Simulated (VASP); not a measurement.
# Ta2O5 (C2) in VASP: single point with r2SCAN

Aim: the single point of Ta2O5 with r2SCAN.

Program: VASP 6.6.1. These are calculated values, not measurements. Logs are shortened: lines on timing, memory, paths and dates and some standing lists are left out, and cuts for length are marked.

**1. The cell of the first run**

It takes space group C2 (No. 5, monoclinic). Conventional cell: a = 6.028 Å, b = 5.129 Å, c = 5.768 Å, α = 90.00°, β = 118.22°, γ = 90.00°. Ta (site symmetry 1) has 7 O at 1.89 to 2.35 Å within 2.5 Å. O (site symmetry 1) has 3 Ta at 1.92 to 2.35 Å and 4 O at 2.28 to 2.50 Å within 2.5 Å. Within 2.5 Å of O (site symmetry 1) lie 2 Ta at 1.89 to 1.99 Å and 2 O at 2.37 to 2.50 Å. O (site symmetry 2) has 4 Ta at 2.14 to 2.35 Å and 6 O at 2.31 to 2.59 Å within 2.8 Å.

**2. Single point, r2SCAN**

File POSCAR:

```
Ta2O5
1.0
    3.0140615512     -2.5646497230      0.0080547553
    3.0140615512      2.5646497230      0.0080547553
   -2.7406136368      0.0000000000      5.0749196448
Ta O
2 5
Direct
    0.2283136849      0.1530344419      0.2937755650
    0.8469655581      0.7716863151      0.7062244350
    0.6330858361      0.2167974826      0.6478207552
    0.2364297540      0.1138242523      0.9596519118
    0.2768259018      0.7231740982      0.5000000000
    0.8861757477      0.7635702460      0.0403480882
    0.7832025174      0.3669141639      0.3521792448
```

File INCAR.step1:

```
SYSTEM = Ta2O5
PREC = Accurate ; ENCUT = 520
ISMEAR = 0 ; SIGMA = 0.02
LREAL = .False. ; LASPH = .True.
NELM = 100 ; NBANDS = 35
GGA = PE ; ALGO = Normal
EDIFF = 1E-4 ; LWAVE = .True.
LCHARG = .False.
```

File INCAR.step2:

```
SYSTEM = Ta2O5
PREC = Accurate ; ENCUT = 520
EDIFF = 1E-6 ; ISMEAR = 0
SIGMA = 0.02 ; LREAL = .False.
LASPH = .True. ; NELM = 100
ALGO = Normal ; ISIF = 2
LWAVE = .False. ; LCHARG = .False.
METAGGA = R2SCAN ; LMIXTAU = .True.
NBANDS = 35 ; ISTART = 1
```

File KPOINTS:

```
Automatic mesh
0
Gamma
  6 6 6
  0 0 0
```

Potentials or basis: VASP PAW PBE potentials, release 64 (Ta_pv, O).

Run with:

```
cat potpaw_PBE.64/Ta_pv/POTCAR potpaw_PBE.64/O/POTCAR > POTCAR
cp INCAR.step1 INCAR
mpirun -np 1 vasp_std > vasp.out
cp INCAR.step2 INCAR
mpirun -np 1 vasp_std > vasp.out
```

OUTCAR:

```text
SYSTEM = Ta2O5
   PREC = Accurate
   ENCUT = 520
   EDIFF = 1E-6
   ISMEAR = 0
   LREAL = .False.
   LASPH = .True.
   NELM = 100
   ISIF = 2
   METAGGA = R2SCAN
   ISTART = 1

 ion  position               nearest neighbor table
   1  0.228  0.153  0.294-   4 1.89   7 1.92   6 1.99   3 2.05   5 2.14   7 2.35   5 2.35   2 3.07
                             2 3.34   2 3.34   2 3.34
   2  0.847  0.772  0.706-   6 1.89   3 1.92   4 1.99   7 2.05   5 2.14   3 2.35   5 2.35   1 3.07
                             1 3.34   1 3.34   1 3.34
   3  0.633  0.217  0.648-   2 1.92   1 2.05   2 2.35
   4  0.236  0.114  0.960-   1 1.89   2 1.99
   5  0.277  0.723  0.500-   2 2.14   1 2.14   2 2.35   1 2.35
   6  0.886  0.764  0.040-   2 1.89   1 1.99
   7  0.783  0.367  0.352-   1 1.92   2 2.05   1 2.35

  LATTYP: Found a base centered monoclinic cell.
 ALAT       =     6.0281446278
 B/A-ratio  =     0.8508919017
 C/A-ratio  =     0.9567867298
 COS(beta)  =    -0.4728168832

  Lattice vectors:

 A1 = (   3.0140615512,  -2.5646497230,   0.0080547553)
 A2 = (   3.0140615512,   2.5646497230,   0.0080547553)
 A3 = (  -2.7406136368,   0.0000000000,   5.0749196448)

Analysis of symmetry for initial positions (statically):
=====================================================================
 Subroutine PRICEL returns:
 Original cell was already a primitive cell.

 Routine SETGRP: Setting up the symmetry group for a
 base centered monoclinic supercell.

 Subroutine GETGRP returns: Found  2 space group operations
 (whereof  2 operations were pure point group operations)
 out of a pool of  4 trial point group operations.

The static configuration has the point symmetry C_2 .

Analysis of symmetry for dynamics (positions and initial velocities):
=====================================================================
 Subroutine PRICEL returns:
 Original cell was already a primitive cell.

 Routine SETGRP: Setting up the symmetry group for a
 base centered monoclinic supercell.

 Subroutine GETGRP returns: Found  2 space group operations
 (whereof  2 operations were pure point group operations)
 out of a pool of  4 trial point group operations.

The dynamic configuration has the point symmetry C_2 .

 Subroutine INISYM returns: Found  2 space group operations
 (whereof  2 operations are pure point group operations),
 and found     1 'primitive' translations

----------------------------------------------------------------------------------------

                                     Primitive cell

  volume of cell :      78.5716

  direct lattice vectors                    reciprocal lattice vectors
     3.014061551 -2.564649723  0.008054755     0.165650052 -0.194958397  0.089456154
     3.014061551  2.564649723  0.008054755     0.165650052  0.194958397  0.089456154
    -2.740613637  0.000000000  5.074919645    -0.000525829  0.000000000  0.196763491

  length of vectors
     3.957532074  3.957532074  5.767648785     0.271018671  0.271018671  0.196764193

  position of ions in fractional coordinates (direct lattice)
     0.228313685  0.153034442  0.293775565
     0.846965558  0.771686315  0.706224435
     0.633085836  0.216797483  0.647820755
     0.236429754  0.113824252  0.959651912
     0.276825902  0.723174098  0.500000000
     0.886175748  0.763570246  0.040348088
     0.783202517  0.366914164  0.352179245

  ion indices of the primitive-cell ions
   primitive index   ion index
                 1           1
                 2           2
                 3           3
                 4           4
                 5           5
                 6           6
                 7           7

----------------------------------------------------------------------------------------

 KPOINTS: Automatic mesh

Automatic generation of k-mesh.
 Grid dimensions read from file:
 generate k-points for:    6    6    6

 Generating k-lattice:

  Cartesian coordinates                     Fractional coordinates (reciprocal lattice)
     0.027608342 -0.032493066  0.014909359     0.166666667 -0.000000000  0.000000000
     0.027608342  0.032493066  0.014909359    -0.000000000  0.166666667  0.000000000
    -0.000087638  0.000000000  0.032793915     0.000000000  0.000000000  0.166666667

  Length of vectors
     0.045169778  0.045169778  0.032794032

  Shift w.r.t. Gamma in fractional coordinates (k-lattice)
     0.000000000  0.000000000  0.000000000

 Subroutine IBZKPT returns following result:
 ===========================================

 Found     68 irreducible k-points:

 Following reciprocal coordinates:
            Coordinates               Weight
  0.000000  0.000000  0.000000      1.000000
  0.166667  0.000000  0.000000      4.000000
  0.333333  0.000000  0.000000      4.000000
  0.500000  0.000000  0.000000      2.000000
  0.166667  0.166667  0.000000      2.000000
  0.333333  0.166667  0.000000      4.000000
[... 16 lines left out ...]
 -0.333333  0.166667  0.166667      4.000000
 -0.166667  0.166667  0.166667      4.000000
 [... further k-points ...]
   k-points           NKPTS =     68   k-points in BZ     NKDIM =     68   number of bands    NBANDS=     35
   number of dos      NEDOS =    301   number of ions     NIONS =      7
   total plane-waves  NPLWV =  43200
   dimension x,y,z NGX =    30 NGY =   30 NGZ =   48
   dimension x,y,z NGXF=    60 NGYF=   60 NGZF=   96
   ions per type =               2   5
   NGX,Y,Z   is equivalent  to a cutoff of  12.60, 12.60, 13.84 a.u.
   NGXF,Y,Z  is equivalent  to a cutoff of  25.20, 25.20, 27.67 a.u.
 SYSTEM =  Ta2O5
   PREC   = accura    normal or accurate (medium, high low for compatibility)
   ISTART =      1    job   : 0-new  1-cont  2-samecut
   ICHARG =      0    charge: 1-file 2-atom 10-const
   ISPIN  =      1    spin polarized calculation?
   LNONCOLLINEAR =      F non collinear calculations
   LSORBIT =      F    spin-orbit coupling
   LASPH  =      T    aspherical Exc in radial PAW
   ENCUT  =  520.0 eV  38.22 Ry    6.18 a.u.   7.36  7.36 10.72*2*pi/ulx,y,z
   NELM   =    100;   NELMIN=  2; NELMDL=  0     # of ELM steps
   EDIFF  = 0.1E-05   stopping-criterion for ELM
   LREAL  =      F    real-space projection
   EDIFFG = 0.1E-04   stopping-criterion for IOM
   NSW    =      0    number of steps for IOM
   IBRION =     -1    ionic relax: 0-MD 1-quasi-New 2-CG
   NFREE  =      0    steps in history (QN), initial steepest desc. (CG)
   ISIF   =      2    stress and relaxation
   ISYM   =      2    0-nonsym 1-usesym 2-fastsym
   POTIM  = 0.5000    time-step for ionic-motion
   TEBEG  =    0.0;   TEEND  =   0.0 temperature during run
   PSTRESS=    0.0 pullay stress
   NELECT =      52.0000    total number of electrons
   NUPDOWN=      -1.0000    fix difference up-down
   EMIN   =  10.00;   EMAX   =-10.00  energy-range for DOS
   EFERMI =   0.00;   METHOD = LEGACY
   ISMEAR =     0;   SIGMA  =   0.02  broadening in eV -4-tet -1-fermi 0-gaus
   EFERMI_NEDOS =   21; number of points for ismear=-14 and -15
   IALGO  =     38    algorithm
   IMIX   =      4    mixing-type and parameters
     AMIX     =   0.40;   BMIX     =  1.00
     AMIX_MAG =   1.60;   BMIX_MAG =  1.00
  volume/ion in A,a.u.               =      11.22        75.75
  Fermi-wavevector in a.u.,A,eV,Ry     =   1.426661  2.695998 27.692768  2.035361
  Thomas-Fermi vector in A             =   2.546914
   LORBIT       =      0    0 simple, 1 ext, 2 COOP (PROOUT), +10 PAW based schemes
   METAGGA = R2SCAN    functional components
   LHFCALC =     F    Hartree Fock is set to
   AEXX    =    0.0000 exact exchange contribution
   IVDW    =     0    specifies the selected vdW correction
   LEPSILON=     F    determine dielectric tensor
   LRPA    =     F    only Hartree local field effects (RPA)
 non-spin polarized calculation
 Gauss-broadening in eV      SIGMA  =   0.02
  energy-cutoff  :      520.00
  volume of cell :       78.57
 maximum number of plane-waves:      2136
 NGX is ok and might be reduce to    30
   NGX = 15   NGY = 15   NGZ = 21

 number of electron      51.9999989 magnetization

 Free energy of the ion-electron system (eV)
  ---------------------------------------------------
  ext. energy  EPLUGINS =         0.00000000
  ---------------------------------------------------
  free energy    TOTEN  =      -145.71100634 eV

  energy without entropy =     -145.71100634  energy(sigma->0) =     -145.71100634

 E-fermi :   2.9938     XC(G=0): -12.1096

 val. band max:        2.8384522213   @ k =   0.0000   0.0000   0.0000
 cond. band min:       5.6840364820   @ k =   0.5000   0.0000   0.0000
 fundamental gap:      2.8455842607
 Fermi energy:         2.9937957883

 k-point     1 :       0.0000    0.0000    0.0000
  band No.  band energies     occupation
      1     -33.2989      2.00000
      2     -33.1379      2.00000
      3     -32.9872      2.00000
      4     -32.9591      2.00000
      5     -32.9024      2.00000
      6     -32.7314      2.00000
[... 27 lines left out ...]
     34       9.7150      0.00000
     35      10.7869      0.00000

 k-point     2 :       0.1667    0.0000    0.0000
  band No.  band energies     occupation
      1     -33.2842      2.00000
      2     -33.1409      2.00000
      3     -32.9974      2.00000
      4     -32.9696      2.00000
      5     -32.8985      2.00000
      6     -32.7518      2.00000
[... 27 lines left out ...]
     34       9.8681      0.00000
     35      10.5745      0.00000

 k-point     3 :       0.3333    0.0000    0.0000
  band No.  band energies     occupation
      1     -33.2559      2.00000
      2     -33.1382      2.00000
      3     -33.0218      2.00000
      4     -32.9939      2.00000
      5     -32.8862      2.00000
      6     -32.7965      2.00000
[... 27 lines left out ...]
     34      10.0441      0.00000
     35      10.5940      0.00000
[... 723 lines left out ...]
 k-point    23 :      -0.3333    0.1667    0.1667
  band No.  band energies     occupation
      1     -33.2848      2.00000
      2     -33.1336      2.00000
      3     -33.0536      2.00000
      4     -32.9662      2.00000
      5     -32.9342      2.00000
      6     -32.7398      2.00000
[... 27 lines left out ...]
     34      10.1468      0.00000
     35      10.4652      0.00000

 k-point    24 :      -0.1667    0.1667    0.1667
  band No.  band energies     occupation
      1     -33.2747      2.00000
      2     -33.1332      2.00000
      3     -33.0256      2.00000
      4     -32.9717      2.00000
      5     -32.9070      2.00000
      6     -32.7552      2.00000
[... 27 lines left out ...]
     34      10.1439      0.00000
     35      10.6408      0.00000

 [... further k-points ...]
[... 5 lines left out ...]
  --------------------------------------------------------------------------------------
  -------------------------------------------------------------------------------------
  Total        0.8422953      0.6953099      1.3591370      0.0000000      0.0000000      0.0533617
  in kB       17.1754960     14.1782737     27.7145710      0.0000000      0.0000000      1.0881151
  external PRESSURE =      19.6894469 kB  Pullay stress =       0.0000000 kB

 VOLUME and BASIS-vectors are now :
 -----------------------------------------------------------------------------
  energy-cutoff  :      520.00
  volume of cell :       78.57
      direct lattice vectors                 reciprocal lattice vectors
     3.014061551 -2.564649723  0.008054755     0.165650052 -0.194958397  0.089456154
     3.014061551  2.564649723  0.008054755     0.165650052  0.194958397  0.089456154
    -2.740613637  0.000000000  5.074919645    -0.000525829  0.000000000  0.196763491

 POSITION                                       TOTAL-FORCE (eV/Angst)
 -----------------------------------------------------------------------------------
      0.34428     -0.19306      1.49396         0.009143     -0.091679      0.121658
      2.94323     -0.19306      3.59707        -0.009143     -0.091679     -0.121658
      0.78617     -1.06763      3.29448         0.059715      0.089075      0.038386
     -1.57435     -0.31444      4.87298         0.186449     -0.016329     -0.114283
      1.64375      1.14473      2.54551        -0.000000      0.037867     -0.000000
      4.86186     -0.31444      0.21805        -0.186449     -0.016329      0.114283
      2.50134     -1.06763      1.79655        -0.059715      0.089075     -0.038386
 -----------------------------------------------------------------------------------
    total drift:                                0.000000     -0.002775      0.000000

  FREE ENERGIE OF THE ION-ELECTRON SYSTEM (eV)
  ---------------------------------------------------
  free  energy   TOTEN  =      -145.7110063384 eV

  energy  without entropy=     -145.7110063384  energy(sigma->0) =     -145.71100634
```

Run time: 8.1 min. Hardware: 1 thread of Intel Xeon Platinum 8375C at 2.90GHz (Ice Lake), shared host; peak memory 0.3 GiB.

What came out:

| Property | Result |
| --- | --- |
| Free energy | -145.7110 eV |
| Pressure | 2.0 GPa |
| Largest force | 0.219 eV/Å |
| Band gap on the k mesh | 2.85 eV, indirect (least direct gap 3.38 eV) |

Forces in eV/Å, atoms in the order of the input:
```
Ta   0.009 -0.092  0.122
Ta  -0.009 -0.092 -0.122
O    0.060  0.089  0.038
O    0.186 -0.016 -0.114
O    0.000  0.038  0.000
O   -0.186 -0.016  0.114
O   -0.060  0.089 -0.038
```

Stress tensor (GPa, compression positive):
```
1.72 0.00 0.11
0.00 1.42 0.00
0.11 0.00 2.77
```

Levels at points of the mesh, in eV from the valence-band top:
```
           k point  band 23  band 24  band 25  band 26  band 27  band 28  band 29  band 30
(0.00, 0.00, 0.00)    -1.75    -1.49    -1.05     0.00     3.95     4.26     4.62     4.93
(0.50, 0.00, 0.00)    -1.59    -0.96    -0.76    -0.61     2.85     4.21     4.59     5.13
(0.50, 0.50, 0.00)    -1.43    -1.05    -0.33    -0.24     3.32     3.43     4.35     5.25
(0.00, 0.00, 0.50)    -1.89    -1.09    -0.91    -0.75     4.45     4.51     4.58     5.13
(0.50, 0.00, 0.50)    -1.64    -1.30    -1.07    -0.54     3.69     4.17     4.62     5.19
(0.50, 0.50, 0.50)    -1.82    -1.00    -0.57    -0.13     3.32     3.75     3.99     4.80
```

Caveat: the PAW data sets were made with another functional, which shifts forces and pressure a little; spin-orbit coupling is left out, which moves the levels of the heavy elements. r2SCAN opens gaps a little over a GGA but as a rule still falls short of measured ones.
